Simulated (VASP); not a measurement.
# ScPt (P4mm) in VASP: notebook

The runs below take ScPt through single point, with PBEsol.

All numbers are computed with VASP 6.6.1; they aren't measurements. Logs are shortened: lines on timing, memory, paths and dates and some standing lists are left out, and cuts for length are marked.

## (1) The cell of the first run

Symmetry: P4mm, No. 99, tetragonal system. The conventional cell has a = 3.270 Å, b = 3.270 Å, c = 3.270 Å, α = 90.00°, β = 90.00°, γ = 90.00°. Sc (site symmetry 4mm) has 8 Pt at 2.78 to 2.89 Å and 6 Sc at 3.27 Å within 3.7 Å. Within 3.7 Å of Pt (site symmetry 4mm) lie 8 Sc at 2.78 to 2.89 Å and 6 Pt at 3.27 Å.

## (2) Single point, PBEsol

The input, INCAR:

```
ALGO = Fast
EDIFF = 1E-7
ENCUT = 520
GGA = PS
ISIF = 2
ISMEAR = 0
LASPH = True
LCHARG = False
LREAL = False
LWAVE = False
NBANDS = 18
NELM = 100
PREC = Accurate
SIGMA = 0.15
```

The input, KPOINTS:

```
k-points
0
Gamma
  14 14 14
```

The input, POSCAR:

```
ScPt
1.0
    3.2700000000      0.0000000000      0.0000000000
    0.0000000000      3.2700000000      0.0000000000
    0.0000000000      0.0000000000      3.2700000000
Sc Pt
1 1
Direct
    0.5305810398      0.5000000000      0.5000000000
    0.0000000000      0.0000000000      0.0000000000
```

Potentials or basis: VASP PAW PBE potentials, release 64 (Sc_sv, Pt).

Launch:

```
$ cat potpaw_PBE.64/Sc_sv/POTCAR potpaw_PBE.64/Pt/POTCAR > POTCAR
$ mpirun -np 1 vasp_std > vasp.out
```

OUTCAR:

```text
EDIFF = 1E-7
   ENCUT = 520
   GGA = PS
   ISIF = 2
   ISMEAR = 0
   LASPH = True
   LREAL = False
   NELM = 100
   PREC = Accurate

 ion  position               nearest neighbor table
   1  0.531  0.500  0.500-   2 2.78   2 2.78   2 2.78   2 2.78   2 2.89   2 2.89   2 2.89   2 2.89

   2  0.000  0.000  0.000-   1 2.78   1 2.78   1 2.78   1 2.78   1 2.89   1 2.89   1 2.89   1 2.89

  LATTYP: Found a simple cubic cell.
 ALAT       =     3.2700000000

  Lattice vectors:

 A1 = (   3.2700000000,   0.0000000000,   0.0000000000)
 A2 = (   0.0000000000,   3.2700000000,   0.0000000000)
 A3 = (   0.0000000000,   0.0000000000,   3.2700000000)

Analysis of symmetry for initial positions (statically):
=====================================================================
 Subroutine PRICEL returns:
 Original cell was already a primitive cell.

 Routine SETGRP: Setting up the symmetry group for a
 simple cubic supercell.

 Subroutine GETGRP returns: Found  8 space group operations
 (whereof  8 operations were pure point group operations)
 out of a pool of 48 trial point group operations.

The static configuration has the point symmetry C_4v.

Analysis of symmetry for dynamics (positions and initial velocities):
=====================================================================
 Subroutine PRICEL returns:
 Original cell was already a primitive cell.

 Routine SETGRP: Setting up the symmetry group for a
 simple cubic supercell.

 Subroutine GETGRP returns: Found  8 space group operations
 (whereof  8 operations were pure point group operations)
 out of a pool of 48 trial point group operations.

The dynamic configuration has the point symmetry C_4v.

 Subroutine INISYM returns: Found  8 space group operations
 (whereof  8 operations are pure point group operations),
 and found     1 'primitive' translations

----------------------------------------------------------------------------------------

                                     Primitive cell

  volume of cell :      34.9658

  direct lattice vectors                    reciprocal lattice vectors
     3.270000000  0.000000000  0.000000000     0.305810398  0.000000000  0.000000000
     0.000000000  3.270000000  0.000000000     0.000000000  0.305810398  0.000000000
     0.000000000  0.000000000  3.270000000     0.000000000  0.000000000  0.305810398

  length of vectors
     3.270000000  3.270000000  3.270000000     0.305810398  0.305810398  0.305810398

  position of ions in fractional coordinates (direct lattice)
     0.530581040  0.500000000  0.500000000
     0.000000000  0.000000000  0.000000000

  ion indices of the primitive-cell ions
   primitive index   ion index
                 1           1
                 2           2

----------------------------------------------------------------------------------------

 KPOINTS: k-points

Automatic generation of k-mesh.
 Grid dimensions read from file:
 generate k-points for:   14   14   14

 Generating k-lattice:

  Cartesian coordinates                     Fractional coordinates (reciprocal lattice)
     0.021843600  0.000000000  0.000000000     0.071428571  0.000000000  0.000000000
     0.000000000  0.021843600  0.000000000     0.000000000  0.071428571  0.000000000
     0.000000000  0.000000000  0.021843600     0.000000000  0.000000000  0.071428571

  Length of vectors
     0.021843600  0.021843600  0.021843600

  Shift w.r.t. Gamma in fractional coordinates (k-lattice)
     0.000000000  0.000000000  0.000000000

 Subroutine IBZKPT returns following result:
 ===========================================

 Found    288 irreducible k-points:

 Following reciprocal coordinates:
            Coordinates               Weight
  0.000000  0.000000  0.000000      1.000000
  0.071429  0.000000  0.000000      2.000000
  0.000000  0.071429  0.000000      4.000000
  0.142857  0.000000  0.000000      2.000000
  0.000000  0.142857  0.000000      4.000000
  0.214286  0.000000  0.000000      2.000000
[... 16 lines left out ...]
  0.071429  0.000000  0.214286      8.000000
  0.285714  0.071429  0.000000      8.000000
 [... further k-points ...]
   k-points           NKPTS =    288   k-points in BZ     NKDIM =    288   number of bands    NBANDS=     18
   number of dos      NEDOS =    301   number of ions     NIONS =      2
   total plane-waves  NPLWV =  13824
   dimension x,y,z NGX =    24 NGY =   24 NGZ =   24
   dimension x,y,z NGXF=    48 NGYF=   48 NGZF=   48
   ions per type =               1   1
   NGX,Y,Z   is equivalent  to a cutoff of  12.20, 12.20, 12.20 a.u.
   NGXF,Y,Z  is equivalent  to a cutoff of  24.40, 24.40, 24.40 a.u.
 SYSTEM =  unknown system
   PREC   = accura    normal or accurate (medium, high low for compatibility)
   ISTART =      0    job   : 0-new  1-cont  2-samecut
   ICHARG =      2    charge: 1-file 2-atom 10-const
   ISPIN  =      1    spin polarized calculation?
   LNONCOLLINEAR =      F non collinear calculations
   LSORBIT =      F    spin-orbit coupling
   LASPH  =      T    aspherical Exc in radial PAW
   ENCUT  =  520.0 eV  38.22 Ry    6.18 a.u.   6.08  6.08  6.08*2*pi/ulx,y,z
   NELM   =    100;   NELMIN=  2; NELMDL= -5     # of ELM steps
   EDIFF  = 0.1E-06   stopping-criterion for ELM
   LREAL  =      F    real-space projection
   EDIFFG = 0.1E-05   stopping-criterion for IOM
   NSW    =      0    number of steps for IOM
   IBRION =     -1    ionic relax: 0-MD 1-quasi-New 2-CG
   NFREE  =      0    steps in history (QN), initial steepest desc. (CG)
   ISIF   =      2    stress and relaxation
   ISYM   =      2    0-nonsym 1-usesym 2-fastsym
   POTIM  = 0.5000    time-step for ionic-motion
   TEBEG  =    0.0;   TEEND  =   0.0 temperature during run
   PSTRESS=    0.0 pullay stress
   NELECT =      21.0000    total number of electrons
   NUPDOWN=      -1.0000    fix difference up-down
   EMIN   =  10.00;   EMAX   =-10.00  energy-range for DOS
   EFERMI =   0.00;   METHOD = LEGACY
   ISMEAR =     0;   SIGMA  =   0.15  broadening in eV -4-tet -1-fermi 0-gaus
   EFERMI_NEDOS =   21; number of points for ismear=-14 and -15
   IALGO  =     68    algorithm
   IMIX   =      4    mixing-type and parameters
     AMIX     =   0.40;   BMIX     =  1.00
     AMIX_MAG =   1.60;   BMIX_MAG =  1.00
  volume/ion in A,a.u.               =      17.48       117.98
  Fermi-wavevector in a.u.,A,eV,Ry     =   1.381233  2.610151 25.957245  1.907804
  Thomas-Fermi vector in A             =   2.506036
   LORBIT       =      0    0 simple, 1 ext, 2 COOP (PROOUT), +10 PAW based schemes
   GGA     = PS    functional components
   LHFCALC =     F    Hartree Fock is set to
   AEXX    =    0.0000 exact exchange contribution
   IVDW    =     0    specifies the selected vdW correction
   LEPSILON=     F    determine dielectric tensor
   LRPA    =     F    only Hartree local field effects (RPA)
 non-spin polarized calculation
 RMM-DIIS sequential band-by-band and
 Gauss-broadening in eV      SIGMA  =   0.15
  energy-cutoff  :      520.00
  volume of cell :       34.97
 maximum number of plane-waves:       968
   NGX = 13   NGY = 13   NGZ = 13

 number of electron      20.9999996 magnetization

 Free energy of the ion-electron system (eV)
  ---------------------------------------------------
  ext. energy  EPLUGINS =         0.00000000
  ---------------------------------------------------
  free energy    TOTEN  =       -15.96236514 eV

  energy without entropy =      -15.95027939  energy(sigma->0) =      -15.95632226

 E-fermi :   7.8711     XC(G=0): -12.1101

 val. band max:        7.8447243456   @ k =   0.0000   0.5000   0.0000
 cond. band min:       7.8935423193   @ k =   0.1429   0.4286   0.3571
 fundamental gap:      0.0488179737
 Fermi energy:         7.8711040242

 k-point     1 :       0.0000    0.0000    0.0000
  band No.  band energies     occupation
      1     -41.6852      2.00000
      2     -20.3094      2.00000
      3     -20.3060      2.00000
      4     -20.3060      2.00000
      5      -0.2428      2.00000
      6       2.6458      2.00000
[... 10 lines left out ...]
     17      15.1793      0.00000
     18      15.2801      0.00000

 k-point     2 :       0.0714    0.0000    0.0000
  band No.  band energies     occupation
      1     -41.6841      2.00000
      2     -20.3218      2.00000
      3     -20.3054      2.00000
      4     -20.3054      2.00000
      5      -0.1488      2.00000
      6       2.6792      2.00000
[... 10 lines left out ...]
     17      15.4964      0.00000
     18      15.4964      0.00000

 k-point     3 :       0.0000    0.0714    0.0000
  band No.  band energies     occupation
      1     -41.6841      2.00000
      2     -20.3185      2.00000
      3     -20.3088      2.00000
      4     -20.3054      2.00000
      5      -0.1486      2.00000
      6       2.6933      2.00000
[... 10 lines left out ...]
     17      15.5002      0.00000
     18      15.5788      0.00000

 k-point     4 :       0.1429    0.0000    0.0000
  band No.  band energies     occupation
      1     -41.6809      2.00000
      2     -20.3564      2.00000
      3     -20.3037      2.00000
      4     -20.3037      2.00000
      5       0.1263      2.00000
      6       2.7764      2.00000
[... 375 lines left out ...]
      4     -20.3035      2.00000
      5       0.6429      2.00000
      6       2.9878      2.00000
[... 10 lines left out ...]
     17      16.8825      0.00000
     18      17.5082      0.00000

 k-point    23 :       0.0714    0.0000    0.2143
  band No.  band energies     occupation
      1     -41.6752      2.00000
      2     -20.4017      2.00000
      3     -20.3159      2.00000
      4     -20.3005      2.00000
      5       0.6428      2.00000
      6       2.9836      2.00000
[... 10 lines left out ...]
     17      16.8743      0.00000
     18      17.5113      0.00000

 k-point    24 :       0.2857    0.0714    0.0000
  band No.  band energies     occupation
      1     -41.6701      2.00000
      2     -20.4588      2.00000
      3     -20.3097      2.00000
      4     -20.2975      2.00000
      5       1.1740      2.00000
      6       3.1464      2.00000
[... 10 lines left out ...]
     17      17.9718      0.00000
     18      18.6766      0.00000

 [... further k-points ...]

------------------------ aborting loop because EDIFF is reached ----------------------------------------

  FORCE on cell =-STRESS in cart. coord.  units (eV):
  Direction    XX          YY          ZZ          XY          YZ          ZX
  --------------------------------------------------------------------------------------
  -------------------------------------------------------------------------------------
  Total       -0.1931507     -0.1617305     -0.1617305      0.0000000      0.0000000      0.0000000
  in kB       -8.8504146     -7.4106984     -7.4106984      0.0000000      0.0000000      0.0000000
  external PRESSURE =      -7.8906038 kB  Pullay stress =       0.0000000 kB

 VOLUME and BASIS-vectors are now :
 -----------------------------------------------------------------------------
  energy-cutoff  :      520.00
  volume of cell :       34.97
      direct lattice vectors                 reciprocal lattice vectors
     3.270000000  0.000000000  0.000000000     0.305810398  0.000000000  0.000000000
     0.000000000  3.270000000  0.000000000     0.000000000  0.305810398  0.000000000
     0.000000000  0.000000000  3.270000000     0.000000000  0.000000000  0.305810398

 POSITION                                       TOTAL-FORCE (eV/Angst)
 -----------------------------------------------------------------------------------
      1.73500      1.63500      1.63500        -0.362667      0.000000      0.000000
      0.00000      0.00000      0.00000         0.362667     -0.000000     -0.000000
 -----------------------------------------------------------------------------------
    total drift:                                0.000665      0.000000      0.000000

  FREE ENERGIE OF THE ION-ELECTRON SYSTEM (eV)
  ---------------------------------------------------
  free  energy   TOTEN  =       -15.9623651356 eV

  energy  without entropy=      -15.9502793906  energy(sigma->0) =      -15.95632226
```

It took 67 s on 1 thread of Intel Xeon 6975P-C (Granite Rapids), shared host; peak memory 0.29 GiB.

What came out:

| Item | Value |
| --- | --- |
| Free energy | -15.9624 eV |
| Pressure | -0.8 GPa |
| Largest force | 0.363 eV/Å |

Forces on the atoms (eV/Å):
```
Sc  -0.363  0.000  0.000
Pt   0.363  0.000  0.000
```

Stress tensor (GPa, compression positive):
```
-0.89  0.00  0.00
 0.00 -0.74  0.00
 0.00  0.00 -0.74
```

Caveat: the cell differs from its parent crystal (all Sc atoms moved -0.100 Å, as atom 1 towards its neighbour atom 1 (Sc) at 3.270 Å); the PAW data sets were made with another functional, which shifts forces and pressure a little; spin-orbit coupling is left out, which moves the levels of the heavy elements.

## (3) Single point, PBEsol

The input, INCAR:

```
SYSTEM = ScPt
  PREC = Accurate
  ENCUT = 520
  EDIFF = 1E-7
  ISMEAR = 0
  SIGMA = 0.15
  LREAL = .FALSE.
  LASPH = .TRUE.
  NELM = 80
  ALGO = Fast
  ISIF = 2
  LWAVE = .FALSE.
  LCHARG = .TRUE.
  GGA = PS
  LELF = .TRUE.
  LVHAR = .TRUE.
  NBANDS = 18
```

The input, KPOINTS:

```
Automatic mesh
0
G
  14 14 14
  0 0 0
```

Changes to POSCAR since step 2:

```diff
@@ -8,3 +8,3 @@
 Direct
-    0.5305810398      0.5000000000      0.5000000000
+    0.4847094801      0.5000000000      0.5000000000
     0.0000000000      0.0000000000      0.0000000000
```

Potentials or basis: VASP PAW PBE potentials, release 64 (Sc_sv, Pt).

Launch:

```
$ cat potpaw_PBE.64/Sc_sv/POTCAR potpaw_PBE.64/Pt/POTCAR > POTCAR
$ mpirun -np 1 vasp_std > vasp.out
```

OUTCAR:

```text
SYSTEM = ScPt
   PREC = Accurate
   ENCUT = 520
   EDIFF = 1E-7
   ISMEAR = 0
   LREAL = .FALSE.
   LASPH = .TRUE.
   NELM = 80
   ISIF = 2
   GGA = PS

 ion  position               nearest neighbor table
   1  0.485  0.500  0.500-   2 2.80   2 2.80   2 2.80   2 2.80   2 2.86   2 2.86   2 2.86   2 2.86

   2  0.000  0.000  0.000-   1 2.80   1 2.80   1 2.80   1 2.80   1 2.86   1 2.86   1 2.86   1 2.86

  LATTYP: Found a simple cubic cell.
 ALAT       =     3.2700000000

  Lattice vectors:

 A1 = (   3.2700000000,   0.0000000000,   0.0000000000)
 A2 = (   0.0000000000,   3.2700000000,   0.0000000000)
 A3 = (   0.0000000000,   0.0000000000,   3.2700000000)

Analysis of symmetry for initial positions (statically):
=====================================================================
 Subroutine PRICEL returns:
 Original cell was already a primitive cell.

 Routine SETGRP: Setting up the symmetry group for a
 simple cubic supercell.

 Subroutine GETGRP returns: Found  8 space group operations
 (whereof  8 operations were pure point group operations)
 out of a pool of 48 trial point group operations.

[... 157 lines left out ...]
  ext. energy  EPLUGINS =         0.00000000
  ---------------------------------------------------
  free energy    TOTEN  =       -15.97591507 eV

  energy without entropy =      -15.96357513  energy(sigma->0) =      -15.96974510

 E-fermi :   7.8692     XC(G=0): -12.1124

 val. band max:        7.8340705214   @ k =   0.0714   0.5000   0.4286
 cond. band min:       7.8830160826   @ k =   0.4286   0.0000   0.0000
 fundamental gap:      0.0489455611
 Fermi energy:         7.8692208701

 k-point     1 :       0.0000    0.0000    0.0000
  band No.  band energies     occupation
      1     -41.6937      2.00000
      2     -20.3148      2.00000
      3     -20.3140      2.00000
      4     -20.3140      2.00000
      5      -0.2456      2.00000
      6       2.6608      2.00000
[... 481 lines left out ...]
      5       1.1728      2.00000
      6       3.1656      2.00000
[... 10 lines left out ...]
     17      17.9768      0.00000
     18      18.6794      0.00000

 [... further k-points ...]
[... 5 lines left out ...]
  --------------------------------------------------------------------------------------
  -------------------------------------------------------------------------------------
  Total       -0.2485022     -0.2408685     -0.2408685      0.0000000      0.0000000      0.0000000
  in kB      -11.3866917    -11.0369055    -11.0369055      0.0000000      0.0000000      0.0000000
  external PRESSURE =     -11.1535009 kB  Pullay stress =       0.0000000 kB

 VOLUME and BASIS-vectors are now :
 -----------------------------------------------------------------------------
  energy-cutoff  :      520.00
  volume of cell :       34.97
      direct lattice vectors                 reciprocal lattice vectors
     3.270000000  0.000000000  0.000000000     0.305810398  0.000000000  0.000000000
     0.000000000  3.270000000  0.000000000     0.000000000  0.305810398  0.000000000
     0.000000000  0.000000000  3.270000000     0.000000000  0.000000000  0.305810398

 POSITION                                       TOTAL-FORCE (eV/Angst)
 -----------------------------------------------------------------------------------
      1.58500      1.63500      1.63500         0.180464      0.000000     -0.000000
      0.00000      0.00000      0.00000        -0.180464     -0.000000      0.000000
 -----------------------------------------------------------------------------------
    total drift:                               -0.000208     -0.000000      0.000001

  FREE ENERGIE OF THE ION-ELECTRON SYSTEM (eV)
  ---------------------------------------------------
  free  energy   TOTEN  =       -15.9759150678 eV

  energy  without entropy=      -15.9635751311  energy(sigma->0) =      -15.96974510
```

Wall time 67 s (1 thread of Intel Xeon 6975P-C (Granite Rapids), shared host); peak memory 0.29 GiB.

Results:

| Property | Result |
| --- | --- |
| Free energy | -15.9759 eV |
| Pressure | -1.1 GPa |
| Largest force | 0.180 eV/Å |

Forces in eV/Å, atoms in the order of the input:
```
Sc   0.180  0.000  0.000
Pt  -0.180  0.000  0.000
```

Caveat: the cell differs from its parent crystal (all Sc atoms moved +0.050 Å, as atom 1 towards its neighbour atom 1 (Sc) at 3.270 Å); the PAW data sets were made with another functional, which shifts forces and pressure a little; spin-orbit coupling is left out, which moves the levels of the heavy elements.

[end of part 1 of 2]
